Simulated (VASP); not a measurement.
# ZnBr2: band edges, masses and strain, part 9 of 11

Wanted: where the band edges of ZnBr2 lie, how heavy the carriers are and how strain moves the gap. The start is a computed cell from the Materials Project.

VASP 6.6.1, plane waves and PAW; the level of theory is named at each step.

So far, least gap on mesh and path (eV): step 3 (bands on a dense mesh) 3.08; step 10 (bands of the strained cell, strain hydrostatic -0.5 %) 3.09; step 12 (bands of the strained cell, strain hydrostatic 0.5 %) 3.08; step 14 (bands of the strained cell, strain along x -0.5 %) 3.10; step 16 (bands of the strained cell, strain along x 0.5 %) 3.07.

### 19. Strained cell, atoms relaxed

Level of this step: PBEsol; plane waves and PAW (Zn, Br) (VASP).

INCAR reads:

```
SYSTEM = ZnBr2
PREC = Accurate
ENCUT = 400
EDIFF = 1E-06
NELM = 100
ISMEAR = 0
SIGMA = 0.02
LREAL = .FALSE.
ALGO = Normal
GGA = PS
NBANDS = 19
LORBIT = 11
LWAVE = .FALSE.
LCHARG = .FALSE.
KPAR = 4
IBRION = 2
NSW = 30
ISIF = 2
EDIFFG = -0.003
```

POSCAR reads:

```
ZnBr2
1.0
    3.1604700000     -2.1512346600      0.0000000000
    3.1604700000      2.1512346600      0.0000000000
   -1.2406700000      0.0000000000      6.9558430000
Zn Br
1 2
Direct
    0.0000000000      0.0000000000      0.0000000000
    0.2703384834      0.2703384834      0.7969717345
    0.7296615166      0.7296615166      0.2030282655
```

KPOINTS reads:

```
Automatic mesh
0
Gamma
8 8 4
0 0 0
```

The projector-augmented-wave data sets are Zn and Br (PBE family, release 64).

Launch:

```bash
> mpirun -np 4 vasp_std
```

The program printed:

```text
[... set-up lines as in an earlier step ...]
 entering main loop
       N       E                     dE             d eps       ncg     rms          rms(c)
DAV:   1     0.161502393638E+03    0.16150E+03   -0.10303E+04  2964   0.111E+03
DAV:   2     0.752362729900E+01   -0.15398E+03   -0.14787E+03  3530   0.254E+02
DAV:   3    -0.771793822265E+01   -0.15242E+02   -0.15181E+02  3345   0.849E+01
DAV:   4    -0.796894011253E+01   -0.25100E+00   -0.25085E+00  3645   0.121E+01
[...]
DAV:  11    -0.753937816585E+01   -0.33623E-04   -0.11930E-04  3232   0.137E-01    0.170E-02
DAV:  12    -0.753938052910E+01   -0.23632E-05   -0.37597E-05  3597   0.105E-01    0.784E-03
DAV:  13    -0.753938051113E+01    0.17964E-07   -0.48581E-06  3631   0.510E-02
   1 F= -.75393805E+01 E0= -.75393805E+01  d E =-.753938E+01
[... from here on, the cycles between the ionic steps are left out ...]
   2 F= -.75394465E+01 E0= -.75394465E+01  d E =-.660157E-04
   3 F= -.75395070E+01 E0= -.75395070E+01  d E =-.126504E-03
   4 F= -.75395071E+01 E0= -.75395071E+01  d E =-.126621E-03
   5 F= -.75395144E+01 E0= -.75395144E+01  d E =-.729708E-05
   6 F= -.75395313E+01 E0= -.75395313E+01  d E =-.241783E-04
   7 F= -.75395413E+01 E0= -.75395413E+01  d E =-.341584E-04
[...]
reached required accuracy - stopping structural energy minimisation
```

Elapsed: 27 s, on 4 MPI ranks of Intel Xeon 6975P-C (Granite Rapids), shared host; peak memory 1 GiB; 1.7 min of CPU time.

OUTCAR, selected parts (step 19):

```text
  Total       -0.9904188     -1.8100882     -0.1696284      0.0000000      0.0000000     -0.0037146
  in kB      -16.7768434    -30.6613379     -2.8733592      0.0000000      0.0000000     -0.0629217
  external PRESSURE =     -16.7705135 kB  Pullay stress =       0.0000000 kB

 POSITION                                       TOTAL-FORCE (eV/Angst)
 -----------------------------------------------------------------------------------
      0.00000      0.00000      0.00000        -0.000000      0.000000      0.000000
      0.71249      0.00000      5.54427         0.000657     -0.000000      0.001619
      4.36778      0.00000      1.41157        -0.000657     -0.000000     -0.001619
 -----------------------------------------------------------------------------------
    total drift:                                0.000000      0.000000     -0.000000

  FREE ENERGIE OF THE ION-ELECTRON SYSTEM (eV)
  ---------------------------------------------------
  free  energy   TOTEN  =        -7.5395412904 eV

  energy  without entropy=       -7.5395412904  energy(sigma->0) =       -7.53954129

[... 2 parts as in an earlier step ...]

[... 2 further parts left out ...]
[key lines of the parts left out:]
E-fermi :  -1.1765
```

### 20. Bands of the strained cell

Edit INCAR of step 19 so:

```diff
@@ -10,3 +10,3 @@
 GGA = PS
-NBANDS = 19
+NBANDS = 26
 LORBIT = 11
@@ -15,5 +15,2 @@
 KPAR = 4
-IBRION = 2
-NSW = 30
 ISIF = 2
-EDIFFG = -0.003
```

POSCAR reads:

```
ZnBr2
1.0
    3.1604700000     -2.1512346600      0.0000000000
    3.1604700000      2.1512346600      0.0000000000
   -1.2406700000      0.0000000000      6.9558430000
Zn Br
1 2
Direct
    0.0000000000      0.0000000000      0.0000000000
    0.2691666096      0.2691666096      0.7970669894
    0.7308333904      0.7308333904      0.2029330106
```

KPOINTS is that of step 19.

KPOINTS_OPT reads:

```
Line mode
16
Line-mode
Reciprocal
  0.00000000   0.00000000   0.00000000 GAMMA
 -0.50000000  -0.50000000   0.00000000 Y

 -0.50000000  -0.50000000   0.00000000 Y
 -0.52461403  -0.52461403   0.31338310 F

 -0.52461403  -0.52461403   0.31338310 F
 -0.50000000  -0.50000000   0.50000000 L

 -0.50000000  -0.50000000   0.50000000 L
 -0.64926119  -0.35073881   0.50000000 I

 -0.35073881   0.35073881   0.50000000 I1
  0.00000000   0.00000000   0.50000000 Z

  0.00000000   0.00000000   0.50000000 Z
 -0.47538597  -0.47538597   0.68661690 F1

 -0.50000000  -0.50000000   0.00000000 Y
 -0.63048746  -0.36951254   0.00000000 X1

 -0.36951254   0.36951254   0.00000000 X
  0.00000000   0.00000000   0.00000000 GAMMA

  0.00000000   0.00000000   0.00000000 GAMMA
 -0.50000000   0.00000000   0.00000000 N

 -0.50000000   0.00000000   0.50000000 M
  0.00000000   0.00000000   0.00000000 GAMMA
```

Launch:

```bash
> mpirun -np 4 vasp_std
```

The program printed:

```text
[... set-up lines as in an earlier step ...]
 entering main loop
       N       E                     dE             d eps       ncg     rms          rms(c)
DAV:   1     0.163798366399E+03    0.16380E+03   -0.97265E+03  4056   0.804E+02
DAV:   2     0.103083933838E+02   -0.15349E+03   -0.14242E+03  4442   0.211E+02
DAV:   3    -0.766341918415E+01   -0.17972E+02   -0.17799E+02  5098   0.753E+01
DAV:   4    -0.796845820682E+01   -0.30504E+00   -0.30477E+00  4582   0.108E+01
[...]
DAV:  11    -0.753953842170E+01   -0.26938E-04   -0.24912E-05  4394   0.411E-02    0.741E-03
DAV:  12    -0.753954039494E+01   -0.19732E-05   -0.62806E-06  4944   0.310E-02    0.295E-03
DAV:  13    -0.753954113214E+01   -0.73719E-06   -0.10462E-06  3934   0.608E-03
   1 F= -.75395411E+01 E0= -.75395411E+01  d E =-.353044E-11
 Start KPOINTS_OPT (optional k-point list driver)
k-point batch [1-78\160]
       N       E                     dE             ncg
DAV:   1     0.529495609394E+03   -0.51092E+05     4056
DAV:   2    -0.111790177199E+05   -0.11709E+05     4528
DAV:   3    -0.125497691989E+05   -0.13708E+04     5086
DAV:   4    -0.125720289370E+05   -0.22260E+02     4674
DAV:   5    -0.125721769478E+05   -0.14801E+00     5194
DAV:   6    -0.125721788778E+05   -0.19300E-02     4876
DAV:   7    -0.125721789126E+05   -0.34788E-04     5138
DAV:   8    -0.125721789132E+05   -0.65034E-06     3592
[...]
k-point batch [157-160\160]
       N       E                     dE             ncg
DAV:   1     0.365790664673E+05    0.27931E+02      208
DAV:   2     0.359590833900E+05   -0.61998E+03      232
DAV:   3     0.358861362986E+05   -0.72947E+02      244
DAV:   4     0.358849352394E+05   -0.12011E+01      262
DAV:   5     0.358849271789E+05   -0.80605E-02      246
DAV:   6     0.358849270637E+05   -0.11520E-03      236
DAV:   7     0.358849270614E+05   -0.23586E-05      250
DAV:   8     0.358849270613E+05   -0.50190E-07      182
```

Elapsed: 25 s, on 4 MPI ranks; peak memory 1.3 GiB.

Parts of OUTCAR (step 20):

```text
  Total       -0.9882355     -1.8085847     -0.1714771      0.0000000      0.0000000     -0.0036134
  in kB      -16.7398589    -30.6358693     -2.9046750      0.0000000      0.0000000     -0.0612082
  external PRESSURE =     -16.7601344 kB  Pullay stress =       0.0000000 kB

 POSITION                                       TOTAL-FORCE (eV/Angst)
 -----------------------------------------------------------------------------------
      0.00000      0.00000      0.00000         0.000000      0.000000      0.000000
      0.71249      0.00000      5.54427         0.000311      0.000000      0.001306
      4.36778      0.00000      1.41157        -0.000311      0.000000     -0.001306
 -----------------------------------------------------------------------------------
    total drift:                               -0.000000      0.000000      0.000000

  FREE ENERGIE OF THE ION-ELECTRON SYSTEM (eV)
  ---------------------------------------------------
  free  energy   TOTEN  =        -7.5395411321 eV

  energy  without entropy=       -7.5395411321  energy(sigma->0) =       -7.53954113

[... 2 parts as in an earlier step ...]

[... 1 further part left out ...]
[key lines of the parts left out:]
E-fermi :  -1.1949
```

The run ends at a pressure of -1.68 GPa, with forces up to 0.0013 eV/Å.

### 21. Strained cell, atoms relaxed

Edit INCAR of step 20 so:

```diff
@@ -10,3 +10,3 @@
 GGA = PS
-NBANDS = 26
+NBANDS = 19
 LORBIT = 11
@@ -15,2 +15,5 @@
 KPAR = 4
+IBRION = 2
+NSW = 30
 ISIF = 2
+EDIFFG = -0.003
```

POSCAR reads:

```
ZnBr2
1.0
    3.1604700000     -2.1405320000      0.0000000000
    3.1604700000      2.1405320000      0.0000000000
   -1.2406700000      0.0000000000      6.9210637850
Zn Br
1 2
Direct
    0.0000000000      0.0000000000      0.0000000000
    0.2703384834      0.2703384834      0.7969717345
    0.7296615166      0.7296615166      0.2030282655
```

KPOINTS is that of step 20.

Launch:

```bash
> mpirun -np 4 vasp_std
```

The program printed:

```text
[... set-up lines as in an earlier step ...]
 entering main loop
       N       E                     dE             d eps       ncg     rms          rms(c)
DAV:   1     0.158538743681E+03    0.15854E+03   -0.10360E+04  2964   0.111E+03
DAV:   2     0.718058393327E+01   -0.15136E+03   -0.14527E+03  3500   0.252E+02
DAV:   3    -0.772995283930E+01   -0.14911E+02   -0.14850E+02  3374   0.843E+01
DAV:   4    -0.797222003846E+01   -0.24227E+00   -0.24211E+00  3556   0.119E+01
[...]
DAV:  11    -0.754818098769E+01   -0.32686E-04   -0.11633E-04  3252   0.127E-01    0.170E-02
DAV:  12    -0.754818338633E+01   -0.23986E-05   -0.33445E-05  3596   0.975E-02    0.783E-03
DAV:  13    -0.754818330692E+01    0.79415E-07   -0.47300E-06  3619   0.509E-02
   1 F= -.75481833E+01 E0= -.75481833E+01  d E =-.754818E+01
[... from here on, the cycles between the ionic steps are left out ...]
   2 F= -.75483531E+01 E0= -.75483531E+01  d E =-.169763E-03
   3 F= -.75484829E+01 E0= -.75484829E+01  d E =-.299624E-03
   4 F= -.75484830E+01 E0= -.75484830E+01  d E =-.299729E-03
   5 F= -.75484857E+01 E0= -.75484857E+01  d E =-.262943E-05
   6 F= -.75484920E+01 E0= -.75484920E+01  d E =-.900547E-05
[...]
reached required accuracy - stopping structural energy minimisation
```

The job ended after 25 s (4 MPI ranks; peak memory 0.99 GiB).

Parts of OUTCAR (step 21):

```text
  Total       -0.9709076     -1.8124405     -0.1682957      0.0000000      0.0000000      0.0054441
  in kB      -16.6116303    -31.0097382     -2.8794360      0.0000000      0.0000000      0.0931448
  external PRESSURE =     -16.8336015 kB  Pullay stress =       0.0000000 kB

 POSITION                                       TOTAL-FORCE (eV/Angst)
 -----------------------------------------------------------------------------------
      5.08027      0.00000      6.92106         0.000000      0.000000      0.000000
      0.72063      0.00000      5.50908        -0.002577      0.000000     -0.000457
      4.35964      0.00000      1.41199         0.002577      0.000000      0.000457
 -----------------------------------------------------------------------------------
    total drift:                                0.000000     -0.000000      0.000000

  FREE ENERGIE OF THE ION-ELECTRON SYSTEM (eV)
  ---------------------------------------------------
  free  energy   TOTEN  =        -7.5484920413 eV

  energy  without entropy=       -7.5484920413  energy(sigma->0) =       -7.54849204

[... 2 parts as in an earlier step ...]

[... 2 further parts left out ...]
[key lines of the parts left out:]
E-fermi :  -1.1078
```

### 22. Bands of the strained cell

Edit INCAR of step 21 so:

```diff
@@ -10,3 +10,3 @@
 GGA = PS
-NBANDS = 19
+NBANDS = 26
 LORBIT = 11
@@ -15,5 +15,2 @@
 KPAR = 4
-IBRION = 2
-NSW = 30
 ISIF = 2
-EDIFFG = -0.003
```

POSCAR reads:

```
ZnBr2
1.0
    3.1604700000     -2.1405320000      0.0000000000
    3.1604700000      2.1405320000      0.0000000000
   -1.2406700000      0.0000000000      6.9210637850
Zn Br
1 2
Direct
    0.0000000000      0.0000000000      0.0000000000
    0.2702424053      0.2702424053      0.7959869180
    0.7297575947      0.7297575947      0.2040130820
```

KPOINTS is that of step 21.

KPOINTS_OPT reads:

```
Line mode
16
Line-mode
Reciprocal
  0.00000000   0.00000000   0.00000000 GAMMA
 -0.50000000  -0.50000000   0.00000000 Y

 -0.50000000  -0.50000000   0.00000000 Y
 -0.52486203  -0.52486203   0.31348045 F

 -0.52486203  -0.52486203   0.31348045 F
 -0.50000000  -0.50000000   0.50000000 L

 -0.50000000  -0.50000000   0.50000000 L
 -0.65041159  -0.34958841   0.50000000 I

 -0.34958841   0.34958841   0.50000000 I1
  0.00000000   0.00000000   0.50000000 Z

  0.00000000   0.00000000   0.50000000 Z
 -0.47513797  -0.47513797   0.68651955 F1

 -0.50000000  -0.50000000   0.00000000 Y
 -0.63163692  -0.36836308   0.00000000 X1

 -0.36836308   0.36836308   0.00000000 X
  0.00000000   0.00000000   0.00000000 GAMMA

  0.00000000   0.00000000   0.00000000 GAMMA
 -0.50000000   0.00000000   0.00000000 N

 -0.50000000   0.00000000   0.50000000 M
  0.00000000   0.00000000   0.00000000 GAMMA
```

Launch:

```bash
> mpirun -np 4 vasp_std
```

The program printed:

```text
[... set-up lines as in an earlier step ...]
 entering main loop
       N       E                     dE             d eps       ncg     rms          rms(c)
DAV:   1     0.164231686498E+03    0.16423E+03   -0.97260E+03  4056   0.808E+02
DAV:   2     0.105322530076E+02   -0.15370E+03   -0.14191E+03  4444   0.212E+02
DAV:   3    -0.765730232599E+01   -0.18190E+02   -0.18005E+02  5076   0.756E+01
DAV:   4    -0.797373844056E+01   -0.31644E+00   -0.31615E+00  4642   0.109E+01
[...]
DAV:  11    -0.754848926857E+01   -0.25702E-04   -0.24220E-05  4448   0.399E-02    0.755E-03
DAV:  12    -0.754849112358E+01   -0.18550E-05   -0.61112E-06  4922   0.306E-02    0.292E-03
DAV:  13    -0.754849179118E+01   -0.66759E-06   -0.97509E-07  3924   0.589E-03
   1 F= -.75484918E+01 E0= -.75484918E+01  d E =-.176871E-19
 Start KPOINTS_OPT (optional k-point list driver)
k-point batch [1-78\160]
       N       E                     dE             ncg
DAV:   1     0.660068849946E+03   -0.50641E+05     4056
DAV:   2    -0.110778647486E+05   -0.11738E+05     4542
DAV:   3    -0.124305009956E+05   -0.13526E+04     5090
DAV:   4    -0.124526417889E+05   -0.22141E+02     4600
DAV:   5    -0.124527874588E+05   -0.14567E+00     5232
DAV:   6    -0.124527893381E+05   -0.18793E-02     4828
DAV:   7    -0.124527893715E+05   -0.33451E-04     5238
DAV:   8    -0.124527893722E+05   -0.61297E-06     3486
[...]
k-point batch [157-160\160]
       N       E                     dE             ncg
DAV:   1     0.367709270315E+05    0.17897E+02      208
DAV:   2     0.361289371208E+05   -0.64199E+03      224
DAV:   3     0.360534880120E+05   -0.75449E+02      240
DAV:   4     0.360521144401E+05   -0.13736E+01      254
DAV:   5     0.360521049520E+05   -0.94880E-02      254
DAV:   6     0.360521048190E+05   -0.13300E-03      244
DAV:   7     0.360521048164E+05   -0.26665E-05      262
DAV:   8     0.360521048163E+05   -0.55115E-07      172
```

The job ended after 28 s (4 MPI ranks; peak memory 1.2 GiB).

From OUTCAR (step 22):

```text
  Total       -0.9665583     -1.8092147     -0.1665116      0.0000000      0.0000000      0.0044994
  in kB      -16.5372165    -30.9545470     -2.8489106      0.0000000      0.0000000      0.0769818
  external PRESSURE =     -16.7802247 kB  Pullay stress =       0.0000000 kB

 POSITION                                       TOTAL-FORCE (eV/Angst)
 -----------------------------------------------------------------------------------
      0.00000      0.00000      0.00000         0.000000      0.000000      0.000000
      0.72063      0.00000      5.50908        -0.002577      0.000000     -0.000679
      4.35964      0.00000      1.41199         0.002577      0.000000      0.000679
 -----------------------------------------------------------------------------------
    total drift:                               -0.000000     -0.000000      0.000000

  FREE ENERGIE OF THE ION-ELECTRON SYSTEM (eV)
  ---------------------------------------------------
  free  energy   TOTEN  =        -7.5484917912 eV

  energy  without entropy=       -7.5484917912  energy(sigma->0) =       -7.54849179

[... 2 parts as in an earlier step ...]

[... 1 further part left out ...]
[key lines of the parts left out:]
E-fermi :  -1.0936
```

The electronic bands at the labelled points (eV, zero at the valence-band top; v1 is the highest filled band, c1 the lowest empty one):

```tsv
point	v4	v3	v2	v1	c1	c2	c3	c4
Γ	-0.51	-0.32	-0.17	-0.09	3.08	4.96	6.41	8.27
0.47 of the way	-1.40	-1.09	-0.38	-0.29	4.17	5.56	7.49	7.72
Y	-2.18	-1.40	-0.59	-0.26	3.28	5.54	7.40	7.65
0.53 of the way	-2.17	-1.40	-0.60	-0.31	3.33	5.64	7.50	7.72
F	-2.15	-1.39	-0.63	-0.41	3.43	5.82	7.76	7.86
0.47 of the way	-2.14	-1.40	-0.64	-0.45	3.46	5.89	7.94	7.98
L	-2.14	-1.41	-0.65	-0.47	3.47	5.92	7.98	8.13
0.47 of the way	-2.32	-1.59	-0.61	-0.38	3.74	6.39	7.63	8.40
I	-2.46	-1.94	-0.47	-0.33	4.28	7.36	7.49	8.47
jump to I1	-2.46	-1.94	-0.47	-0.33	4.28	7.36	7.49	8.47
0.47 of the way	-1.60	-1.26	-0.50	-0.28	4.51	7.05	7.36	7.61
Z	-0.48	-0.36	-0.35	-0.14	3.70	4.99	6.44	7.66
0.47 of the way	-1.33	-1.08	-0.53	-0.39	4.27	6.01	7.46	7.83
F1	-2.15	-1.39	-0.63	-0.41	3.43	5.82	7.76	7.86
jump to Y	-2.18	-1.40	-0.59	-0.26	3.28	5.54	7.40	7.65
0.47 of the way	-2.29	-1.49	-0.64	-0.25	3.50	5.93	7.48	7.63
X1	-2.45	-1.78	-0.60	-0.36	4.06	7.01	7.53	8.06
jump to X	-2.45	-1.78	-0.60	-0.36	4.06	7.01	7.53	8.06
0.47 of the way	-1.80	-1.37	-0.73	-0.16	4.61	6.86	7.70	8.94
Γ	-0.51	-0.32	-0.17	-0.09	3.08	4.96	6.41	8.27
0.47 of the way	-1.43	-0.85	-0.24	-0.08	4.09	5.89	6.81	8.59
N	-1.87	-0.90	-0.54	-0.06	3.86	6.39	8.26	8.59
jump to M	-1.84	-0.80	-0.34	0.00	3.60	6.01	7.85	7.97
0.47 of the way	-1.57	-0.82	-0.22	-0.07	4.16	5.74	6.97	8.78
Γ	-0.51	-0.32	-0.17	-0.09	3.08	4.96	6.41	8.27
```

Of the projections kept (Zn, Br), the largest for each band there; the rest of the weight can lie on other orbitals:

```tsv
point	v4	v3	v2	v1	c1	c2	c3	c4
Γ	Br 0.89	Br 0.98	Br 0.85	Br 1.00	Zn 0.51	Zn 0.63	Zn 0.71	Br 0.62
Y	Br 0.90	Br 0.93	Br 0.90	Br 0.87	Zn 0.59	Zn 0.50	Br 0.71	Zn 0.52
F	Br 0.90	Br 0.93	Br 0.90	Br 0.87	Zn 0.58	Zn 0.50	Br 0.71	Zn 0.51
L	Br 0.90	Br 0.93	Br 0.90	Br 0.87	Zn 0.58	Zn 0.51	Zn 0.51	Br 0.72
I	Br 0.82	Br 0.89	Br 0.94	Br 0.89	Zn 0.52	Br 0.52	Zn 0.51	Br 0.62
I1	Br 0.82	Br 0.89	Br 0.94	Br 0.89	Zn 0.52	Br 0.52	Zn 0.51	Br 0.62
```

The value for the least gap on mesh and path stays at 3.08 eV, as in step 8 (changed since: strain along z -0.5 %).

[end of part 9 of 11]

[Lines on the potential files, build, host, timing and source positions are cut from VASP's logs without a mark.]

[Logs are printed without paths, hosts, clocks, repeated set-up lines and the standing remarks that a program may print on its own settings, such as how far it seeks lower states.]

[Hosts, paths, dates, database ids (printed as entryN), source tags and the programs' standing remarks are cut or masked in the printed files.]

[In band tables of VASP the shares of atoms and orbitals are scaled to a sum of 1 inside the atoms' spheres.]
